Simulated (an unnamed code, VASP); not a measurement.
# TaN: VASP beside the unnamed code

Aim: how closely do two programs agree when they are given the same cell, functional and k mesh? The cell is taken from a series of runs on this material, whose earlier steps may have relaxed, scaled, displaced or heated it; both programs get it as it stands.

Calculated with the unnamed code; plane waves, with VASP 6.6.1 beside it; LDA.

### 1. The starting structure

Symmetry: I4/mmm, No. 139, tetragonal system. The conventional cell has a = 3.043 Å, b = 3.043 Å, c = 4.366 Å, α = 90.00°, β = 90.00°, γ = 90.00°. N has 6 Ta at 2.15 to 2.18 Å nearest. Nearest to Ta lie 6 N at 2.15 to 2.18 Å. Farther neighbours and most contacts between anions are not listed.

As a file:

```
N Ta
1.0
     0.00000    2.15207    2.18300
     2.15207    0.00000    2.18300
     2.15207    2.15207    0.00000
N Ta
1 1
Direct
  0.00000 0.00000 0.00000
  0.50000 0.50000 0.50000
```

### 2. The unnamed code: zone-centre phonons, LDA, pair 1

The unnamed code runs on its PAW soft_1 files.

Second derivatives magnify differences that forces hide, and they need a tight electronic threshold.

input.yaml

```yaml
crystal:
  lattice:
    - [0.0, 2.1520700453, 2.1830003068]
    - [2.1520700453, 0.0, 2.1830003068]
    - [2.1520700453, 2.1520700453, 0.0]
  atoms:
    - { symbol: "N", position: [0.0, 0.0, 0.0] }
    - { symbol: Ta, position: [0.5, 0.5, 0.5] }
kpoints:
  mp_grid: { grid: [16, 16, 16] }
hamiltonian:
  xc: lda
  pseudopotentials: { kind: paw, paw: { folder: soft_1 }, xc_functional: pbe }
scf:
  occupations: { method: methfessel_paxton, width: 0.2 }
output:
  eigenvalues: true
phonons:
  method: dfpt
```

Launch:

```console
> dft run input.yaml --threads 4 --pin off --max-ram 10240MiB --backend cpu --events-out ev --progress --plain --runs-dir out
```

Numbers of over 12 decimals in the logs are rounded to 6 here.

The log of the run:

```text
zone centre: on kpoints.mp_grid the ground state, and the responses unless they are solved on pairs of k-points, stand on 621 of the mesh's 4096 k-points, reduced under 8 symmetry operations, with k and −k counted as one. Each operation leaves every solved displacement unchanged or reverses it
Engine: dft, aarch64-unknown-linux-gnu
Pseudopotentials: kind: paw
Pseudopotential: N, paw, valence charge 5, recommended cutoff 420 eV (normal), soft_1/N.paw
Pseudopotential: Ta, paw, valence charge 13, recommended cutoff 420 eV (normal), soft_1/Ta.paw
Functional definition: SPW92
  exchange = slater_x
  correlation = pw_c
Crystal: 2 atoms, lattice volume = 20.221 Å³
Basis set: ecut = 420 eV, 403 PW (Γ), exchange–correlation on 48×48×48 points (8 copies of the dense FFT grid, shifted against one another)
Bands: 13, of which v1, the nominal top of the filled ones, is band 9 counted from 1 (8 counted from 0)
Symmetry: 16 space group operations
k-points: 621 of 4096 (irreducible under 8 space group operations)
Non-local potential: N, projectors of the file, l = 0: 2, l = 1: 2, l = 2: 1
Non-local potential: Ta, projectors of the file, l = 0: 3, l = 1: 2, l = 2: 2, l = 3: 1
PAW form: soft (Blöchl's): semilocal exchange-correlation on the pseudo side does not see the compensation charge
PAW frozen core: N, regenerated for the run's functional, and the local potential with it (the file was generated under x = pbe(κ = 0.804, μ = 0.219515), c = pbe(β = 0.066725))
PAW frozen core: Ta, regenerated for the run's functional, and the local potential with it (the file was generated under x = pbe(κ = 0.804, μ = 0.219515), c = pbe(β = 0.066725))
PAW one-centre angular grid: N, 110 points (default); XC on 64 Gauss nodes
PAW one-centre angular grid: Ta, 590 points (default); XC on 64 Gauss nodes
Initial density: superposition of atomic densities (chi_scale 0.1, normalization cell, long waves kept (reshape's long-wave potential 0.00 eV rms))
Initial wavefunctions: pseudopotential atomic-orbital guess
Functional: x = slater, c = lda
SCF iter   1: F=—  HF=-10059.592698 eV  |F-HF|=—  |Δ(HF+E_count)|=         —  Δρ=5.33e-2  dr2=5.93e-1  ethr=3.10e-3  ⟨swp⟩=5.0  Hψ=86300  notcnv=0
automatic band count: the SCF goes on with 17 bands, as 13 were too few: the levels above may hold too much charge
preconditioner: auto → none  [metal: Δε(μ)=0.020 eV  Ē_g=16.420 eV  σ=0.200 eV  W_gap=0.08  n_scr=8 (ndim 8)  ℏωp=26.1 eV  f_vac=0.000  D(μ)=0.92/eV (n_scr^D=8)  sad-step TF]
SCF iter   2: F=—  HF=-10059.537117 eV  |F-HF|=—  |Δ(HF+E_count)|=   5.56e-2  S|Δr|=    0.00e0  Δρ=3.74e-2  dr2=3.24e-1  ethr=3.10e-3  ⟨swp⟩=1.0  Hψ=15525  notcnv=0
SCF iter   3: F=—  HF=-10059.456627 eV  |F-HF|=—  |Δ(HF+E_count)|=   8.05e-2  S|Δr|=    0.00e0  Δρ=3.03e-3  dr2=4.86e-4  ethr=1.80e-3  ⟨swp⟩=2.4  Hψ=14088  notcnv=0
SCF iter   4: F=—  HF=-10059.456694 eV  |F-HF|=—  |Δ(HF+E_count)|=   6.70e-5  S|Δr|=    0.00e0  Δρ=6.78e-4  dr2=1.16e-4  ethr=2.70e-6  ⟨swp⟩=2.5  Hψ=19697  notcnv=0  defer=945
SCF iter   5: F=—  HF=-10059.456664 eV  |F-HF|=—  |Δ(HF+E_count)|=   2.95e-5  S|Δr|=    0.00e0  Δρ=7.52e-5  dr2=1.01e-6  ethr=6.44e-7  ⟨swp⟩=2.5  Hψ=13272  notcnv=0  defer=945
SCF iter   6: F=—  HF=-10059.456664 eV  |F-HF|=—  |Δ(HF+E_count)|=   6.63e-8  S|Δr|=    0.00e0  Δρ=7.49e-6  dr2=7.14e-9  ethr=5.62e-9  ⟨swp⟩=2.3  Hψ=12662  notcnv=0  defer=1044
SCF iter   7: F=—  HF=-10059.456664 eV  |F-HF|=—  |Δ(HF+E_count)|=   1.80e-9  S|Δr|=    0.00e0  Δρ=1.10e-6  dr2=8.63e-11  ethr=3.97e-11  ⟨swp⟩=2.0  Hψ=13996  notcnv=0  defer=1044
SCF iter   8: F=-10059.456664 eV  HF=-10059.456664 eV  |F-HF|=3.64e-12  |Δ(HF+E_count)|=  2.36e-11  S|Δr|=    0.00e0  Δρ=7.37e-8  dr2=2.35e-13  ethr=1.00e-12  ⟨swp⟩=9.5  Hψ=47767  notcnv=0
SCF 1 converged in 8 iterations: F = -10059.456664 eV  dr2 = 2.35e-13
  greatest PAW one-centre occupation: 0.999 electrons in one spin orbital (limit 2), on the Ta atom at site 1 (counted from 0), in its partial waves of l = 0
DFPT response loops at Γ: preconditioner auto → Kerker (q_TF=auto, 2.676 Å⁻¹) (partly filled bands, converged f_vac=0.000); β = 1.00, the filter's whole step (`scf.mixing.beta` (0.50) is not read by the response loops under this deck's `scf.mixing.preconditioner`; to damp them name `kerker` or `kerker_dos`, under which they read `scf.mixing.beta`, and type it under 1.00, their step now; both keys bind the ground state too); Broyden in place of MSR1
SCF converged after 8 iterations
Stability not checked: this state was not tested for a lower state beside it, because cold or Methfessel-Paxton smearing, or corrected tetrahedra, fill the levels in a way that the test cannot read (fill_not_monotonic; see scf.lower_state_search)
Free energy (F): -10059.456664 eV
Harris-Foulkes:  -10059.456664 eV  (|F-HF|=3.64e-12)
Internal energy: -10059.454839 eV  (E = F + TS)
E sigma→0 (E₀):  -10059.456208 eV
Entropy (-TS):   -0.001825 eV (-0.913 meV/atom)
Fermi energy:    22.386978 eV
--- Per-component energies (eV) ---
  E_band       = -32.436337
  E_kinetic    = 528.924852
  E_local      = -541.070298  (includes V_loc(G=0)·N_el)
  E_nonlocal   = 30.603659
  E_hartree    = 195.297181
  E_xc         = -379.956022
  E_vxc        = -312.382140  (∫ρ·V_xc dr)
  E_paw        = -8177.028006  (= ΣΔE_a)
  E_vpaw       = -129.107699  (= ΣTr[D̂ρ^β])
  E_aug_tail   = 0.000929  (compensation charges beyond the density's cutoff)
  E_ewald      = -1716.566173
  E_core_change = 0.339041  (= ΣΔE_core)
  E_smearing   = -0.001825  (= −TS)
  E_closure    = 0.000000  (closes the sum)
  Σ components = -10059.456664   (vs F -10059.456664, Δ=0.00e0)
--- Band table (eV; the first three rows and the last of 621) ---
  k-point 0: bands = [... 5 lower, 18.4087, 18.4836, 18.4836, 20.0113, 20.1976, 20.1976, 22.2838, 22.5337, ... 4 higher]
  k-point 1: bands = [... 5 lower, 17.9241, 18.0676, 18.1166, 20.2199, 20.3589, 20.4196, 22.7038, 22.9617, ... 4 higher]
  k-point 2: bands = [... 5 lower, 16.8703, 17.3056, 17.3592, 20.6335, 20.7371, 20.7837, 23.7154, 23.9940, ... 4 higher]
  k-point 620: bands = [... 5 lower, 15.6351, 16.6028, 17.7440, 17.7440, 24.6300, 26.2368, 26.2368, 27.5290, ... 4 higher]
--- Phonons (Γ-DFPT): 4 representative perturbations + reference, on 621 of 4096 k-points (Σ response iterations 12) ---
  k mesh reduced under 8 symmetry operations, with k and −k counted as one. Each operation leaves every solved displacement unchanged or reverses it
  ASR residual: 2.504e-5 → 0.000e0 eV/Å²; symmetrization residual: 1.008e-6 eV/Å²
  ASR residual per site (eV/Å²): 7.80e-6 2.50e-5
  Γ frequencies (cm⁻¹): 0.00 0.00 0.00 402.64 461.29 461.29
  non-analytic LO–TO correction: not included (Born effective charges unavailable; polar crystals: no LO–TO splitting at Γ)
```

The job ended after 26 s (4 threads of Arm Neoverse V1, shared host; peak memory 0.78 GiB).

In the SCF lines HF is the Harris–Foulkes energy and dr2 the Hartree energy of the density residual, in eV; the loop may stop once dr2 is under the threshold and the program's other checks hold. Hψ counts applications of the Hamiltonian.

(Continued in part 2 of 3.)

[Lines on the potential files, build, host, timing and source positions are cut from VASP's logs without a mark.]

[Logs are printed without paths, hosts, clocks, repeated set-up lines and the standing remarks that a program may print on its own settings, such as how far it seeks lower states.]

[Hosts, paths, dates, database ids (printed as entryN), source tags and the programs' standing remarks are cut or masked in the printed files.]

[VASP runs that did not converge can be left out without a line of their own.]
